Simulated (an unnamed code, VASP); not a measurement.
# ZnS2 in two plane-wave programs, part 2 of 2

Aim: how closely do two programs agree when they are given the same cell, functional and k mesh? The cell is taken from a series of runs on this material, whose earlier steps may have relaxed, scaled, displaced or heated it; both programs get it as it stands.

VASP 6.6.1 and the unnamed code.

So far. Step 3 (VASP: single point, LDA, pair 1): The run ends at a pressure of -0.12 GPa, with forces up to 0.14 eV/Å.

**5. VASP: single point, LDA, pair 2**

Level of this step: LDA; plane waves and PAW (Zn, S) (VASP).

With cell and atoms fixed, the geometry can't cause a difference; cores, projectors, grids and the points listed under the comparison can. The cell compared in this pair holds 210.16 Å³, against 197.89 Å³ for the pair before.

INCAR reads:

```
SYSTEM = ZnS2
PREC = Accurate
ENCUT = 500
EDIFF = 1E-06
NELM = 120
ISMEAR = -1
SIGMA = 0.02
LREAL = .FALSE.
ALGO = Normal
GGA = PW92
NBANDS = 60
LORBIT = 11
LWAVE = .FALSE.
LCHARG = .FALSE.
ISIF = 2
LASPH = .TRUE.
GGA_COMPAT = .FALSE.
EFERMI = MIDGAP
KPAR = 2
```

POSCAR reads:

```
ZnS2
1.0
    5.9454304600      0.0000000000      0.0000000000
    0.0000000000      5.9454304600      0.0000000000
    0.0000000000      0.0000000000      5.9454304600
Zn S
4 8
Direct
    0.5000000000      0.5000000000      1.0000000000
    0.5000000000      1.0000000000      0.5000000000
    1.0000000000      0.5000000000      0.5000000000
    1.0000000000      1.0000000000      1.0000000000
    0.1002463900      0.8997536100      0.3997536100
    0.8997536100      0.3997536100      0.1002463900
    0.3997536100      0.1002463900      0.8997536100
    0.6002463900      0.6002463900      0.6002463900
    0.8997536100      0.1002463900      0.6002463900
    0.1002463900      0.6002463900      0.8997536100
    0.6002463900      0.8997536100      0.1002463900
    0.3997536100      0.3997536100      0.3997536100
```

KPOINTS reads:

```
Automatic mesh
0
Gamma
4 4 4
0 0 0
```

PAW data sets: Zn and S (LDA family, release 64).

Launch:

```console
$ mpirun -np 2 vasp_std
```

Numbers of over 12 decimals in the logs are rounded to 6 here.

The program printed:

```text
[banner, memory and clock lines left out]
running    2 mpi-ranks, on    1 nodes
[...]
[... a notice as in an earlier step ...]

 LDA part: xc-table for (Slater(with rela. corr.)+PW92), standard interpolation
 POSCAR, INCAR and KPOINTS ok, starting setup
[...]
entering main loop
       N       E                     dE             d eps       ncg     rms          rms(c)
DAV:   1     0.853040809203E+03    0.85304E+03   -0.41625E+04  1320   0.178E+03
DAV:   2     0.846039677920E+02   -0.76844E+03   -0.73204E+03  1320   0.436E+02
DAV:   3    -0.446564886021E+02   -0.12926E+03   -0.12429E+03  1556   0.162E+02
DAV:   4    -0.514756798372E+02   -0.68192E+01   -0.67393E+01  1584   0.376E+01
[...]
DAV:  13    -0.501820401914E+02   -0.87546E-05   -0.80927E-05  1500   0.414E-02    0.134E-02
DAV:  14    -0.501820384883E+02    0.17030E-05   -0.15374E-05  1684   0.594E-02    0.633E-03
DAV:  15    -0.501820385482E+02   -0.59839E-07   -0.29955E-06   944   0.129E-02
   1 F= -.50182039E+02 E0= -.50182039E+02  d E =-.192699E-14
```

From OUTCAR (step 5):

```text
  Total       -5.9481829     -5.9481829     -5.9481829      0.0000000     -0.0000000      0.0000000
  in kB      -45.3466266    -45.3466266    -45.3466266      0.0000000     -0.0000000      0.0000000
  external PRESSURE =     -45.3466266 kB  Pullay stress =       0.0000000 kB

 POSITION                                       TOTAL-FORCE (eV/Angst)
 -----------------------------------------------------------------------------------
      2.97272      2.97272      0.00000         0.000000     -0.000000     -0.000000
      2.97272      0.00000      2.97272         0.000000     -0.000000     -0.000000
      0.00000      2.97272      2.97272         0.000000     -0.000000     -0.000000
      0.00000      0.00000      0.00000         0.000000     -0.000000     -0.000000
      0.59601      5.34942      2.37671         0.055929     -0.055929     -0.055929
      5.34942      2.37671      0.59601        -0.055929     -0.055929      0.055929
      2.37671      0.59601      5.34942        -0.055929      0.055929     -0.055929
      3.56872      3.56872      3.56872         0.055929      0.055929      0.055929
      5.34942      0.59601      3.56872        -0.055929      0.055929      0.055929
      0.59601      3.56872      5.34942         0.055929      0.055929     -0.055929
      3.56872      5.34942      0.59601         0.055929     -0.055929      0.055929
      2.37671      2.37671      2.37671        -0.055929     -0.055929     -0.055929
 -----------------------------------------------------------------------------------
    total drift:                               -0.000000      0.000000     -0.000000

  FREE ENERGIE OF THE ION-ELECTRON SYSTEM (eV)
  ---------------------------------------------------
  free  energy   TOTEN  =       -50.1820385482 eV

  energy  without entropy=      -50.1820385482  energy(sigma->0) =      -50.18203855

[... 1 part as in an earlier step ...]

[... 2 further parts left out ...]
[key lines of the parts left out:]
E-fermi :   5.4403
```

The run ends at a pressure of -4.53 GPa, with forces up to 0.097 eV/Å.

**6. The unnamed code: single point, LDA, pair 2**

The same cell, functional (in two slightly different forms), mesh and smearing now go to the unnamed code, which takes its cutoff from its data sets.

The cell is taken from a series of runs on this material, whose earlier steps may have relaxed, scaled, displaced or heated it; both programs get it as it stands.

input.yaml reads:

```yaml
crystal:
  lattice:
    - [5.94543046, 0.0, 0.0]
    - [0.0, 5.94543046, 0.0]
    - [0.0, 0.0, 5.94543046]
  atoms:
    - { symbol: Zn, position: [0.5, 0.5, 0.0] }
    - { symbol: Zn, position: [0.5, 0.0, 0.5] }
    - { symbol: Zn, position: [0.0, 0.5, 0.5] }
    - { symbol: Zn, position: [0.0, 0.0, 0.0] }
    - { symbol: S, position: [0.10024639, 0.89975361, 0.39975361] }
    - { symbol: S, position: [0.89975361, 0.39975361, 0.10024639] }
    - { symbol: S, position: [0.39975361, 0.10024639, 0.89975361] }
    - { symbol: S, position: [0.60024639, 0.60024639, 0.60024639] }
    - { symbol: S, position: [0.89975361, 0.10024639, 0.60024639] }
    - { symbol: S, position: [0.10024639, 0.60024639, 0.89975361] }
    - { symbol: S, position: [0.60024639, 0.89975361, 0.10024639] }
    - { symbol: S, position: [0.39975361, 0.39975361, 0.39975361] }
kpoints:
  mp_grid: { grid: [4, 4, 4] }
  band_path:
    path:
      - [[0.0, 0.0, 0.0], [0.0, 0.5, 0.0], [0.5, 0.5, 0.0], [0.0, 0.0, 0.0], [0.5, 0.5, 0.5], [0.0, 0.5, 0.0]]
      - [[0.5, 0.5, 0.5], [0.5, 0.5, 0.0], [0.5, 0.0, 0.0]]
    npoints: 10
hamiltonian:
  xc: lda
scf:
  occupations: { method: fermi_dirac, width: 0.02 }
  n_extra_bands: 8
output:
  eigenvalues: true
  forces: true
  stress: true
```

Launch:

```console
$ dft run input.yaml --threads 24 --pin off --max-ram 82944MiB --backend cuda --events-out ev --progress --plain --runs-dir out --devices 1 --max-vram 78GiB
```

The program printed:

```text
[...]
GPUs: using 1 of 1 available (devices: 1).
[...]
GPU FFT provider: cuFFT
GPU libraries: cuBLAS 13.8.1, cuFFT 12.4.0, cuSOLVER 12.3.2
[...]
Crystal: 12 atoms, lattice volume = 210.160 Å³
Basis set: ecut = 420 eV, 4067 PW (Γ)
Bands: 56, of which v1, the nominal top of the filled ones, is band 48 counted from 1 (47 counted from 0)
[...]
k-point 0: bands = [... 44 lower, 7.2062, 7.2062, 7.9280, 7.9280, 9.5668, 10.0733, 10.7017, 10.7017, ... 4 higher]
  k-point 1: bands = [... 44 lower, 6.9432, 7.0008, 7.4119, 7.8815, 9.5565, 9.7940, 10.2682, 10.3632, ... 4 higher]
  k-point 2: bands = [... 44 lower, 6.0957, 6.0957, 7.7060, 7.7060, 9.7385, 9.7385, 9.7947, 9.7947, ... 4 higher]
  k-point 10: bands = [... 44 lower, 5.5633, 5.5633, 5.5633, 5.5633, 9.7640, 9.7640, 9.7640, 9.7640, ... 4 higher]
[key lines of the parts left out:]
SCF converged after 7 iterations
Free energy (F): -19946.410880 eV
Fermi energy:    8.548316 eV
P = ⅓ Tr σ = -4.3717 GPa (-43.717 kbar)
```

The job ended after 1.3 s (1 × NVIDIA GB200 (shared by up to 2 runs) with 24 threads of Arm Neoverse V2, shared host; peak memory 1 GiB).

**7. Differences**

Compared:

| quantity | unnamed code | VASP | difference |
| --- | --- | --- | --- |
| pressure (GPa) | -4.37 | -4.53 | +0.16 |
| gap on the k mesh (eV) | 1.263 | 1.295 | -0.032 |

Forces on 7 of the 12 atoms, those with the largest forces and the largest differences (eV/Å; atoms numbered as in POSCAR):

| atom | unnamed code x, y, z | VASP x, y, z |
| --- | --- | --- |
| S5 | 0.131, -0.131, -0.131 | 0.056, -0.056, -0.056 |
| S7 | -0.131, 0.131, -0.131 | -0.056, 0.056, -0.056 |
| S8 | 0.131, 0.131, 0.131 | 0.056, 0.056, 0.056 |
| S9 | -0.131, 0.131, 0.131 | -0.056, 0.056, 0.056 |
| S10 | 0.131, 0.131, -0.131 | 0.056, 0.056, -0.056 |
| S11 | 0.131, -0.131, 0.131 | 0.056, -0.056, 0.056 |
| S12 | -0.131, -0.131, -0.131 | -0.056, -0.056, -0.056 |

The forces differ by 61 meV/Å r.m.s., which is 134.6 % of the r.m.s. force of 0.046 eV/Å (both taken over all components). A gap on the mesh is an upper bound, since the band edges may lie between its points.

**8. Summary of results**

- r.m.s. force difference (single point, LDA, pair 1): 62 meV/Å
- r.m.s. force difference (single point, LDA, pair 2): 61 meV/Å

What this shows: The r.m.s. force difference is 62 meV/Å (single point, LDA, pair 1), beyond the 12 meV/Å picked in this series as the mark of a large difference. What causes the difference of the single point, LDA, pair 1 pair stays open here. What causes the difference of the single point, LDA, pair 2 pair stays open here. How closely two codes agree says nothing of how well the functional describes the real material.

[Lines on the potential files, build, host, timing and source positions are cut from VASP's logs without a mark.]

[Logs are printed without paths, hosts, clocks, repeated set-up lines and the standing remarks that a program may print on its own settings, such as how far it seeks lower states.]

[Hosts, paths, dates, database ids (printed as entryN), source tags and the programs' standing remarks are cut or masked in the printed files.]

[VASP runs that did not converge can be left out without a line of their own.]
